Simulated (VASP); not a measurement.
A run of VASP 6.6.1 is set up as follows.

INCAR

```
SYSTEM = InCu
  ALGO = Normal
  EDIFF = 1E-6
  ENCUT = 520
  GGA = PS
  ISIF = 2
  ISMEAR = -1
  LASPH = .True.
  LCHARG = .True.
  LELF = .True.
  LREAL = .False.
  LVHAR = .True.
  LWAVE = .False.
  NBANDS = 32
  NELM = 60
  PREC = Accurate
  SIGMA = 0.1
```

Contents of KPOINTS:

```
k-points
0
Gamma
  6 6 5
  0 0 0
```

POSCAR

```
InCu
1.0
    4.1766380000      0.0000000000      0.0000000000
   -2.0883190000      3.6170750000      0.0000000000
    0.0000000000      0.0000000000      4.9356550000
In Cu
2 2
Direct
    0.3333333333      0.6666666667      0.2500000000
    0.6666666667      0.3333333333      0.7500000000
    0.0000000000      0.0000000000      0.5000000000
    0.0000000000      0.0000000000      0.0000000000
```

Potentials or basis: VASP PAW PBE potentials, release 64 (In_d, Cu).

Launch:

```sh
$ cat potpaw_PBE.64/In_d/POTCAR potpaw_PBE.64/Cu/POTCAR > POTCAR
$ mpirun -np 1 vasp_std > vasp.out
```

**Question.** What does it give for the band gap on the k mesh?

**Answer.** None (metal or under the smearing width).

**Question.** What does it give for the pressure?

**Answer.** -1.5 GPa.

Stress tensor (GPa, compression positive):
```
-1.65  0.00  0.00
 0.00 -1.65  0.00
 0.00  0.00 -1.19
```

Caveat: the PAW data sets were made with another functional, which shifts forces and pressure a little.

The PBEsol single point behind this (4 atoms in its input) took 24 s on one MPI rank of Intel Xeon 6975P-C (Granite Rapids). The host was shared with other jobs.
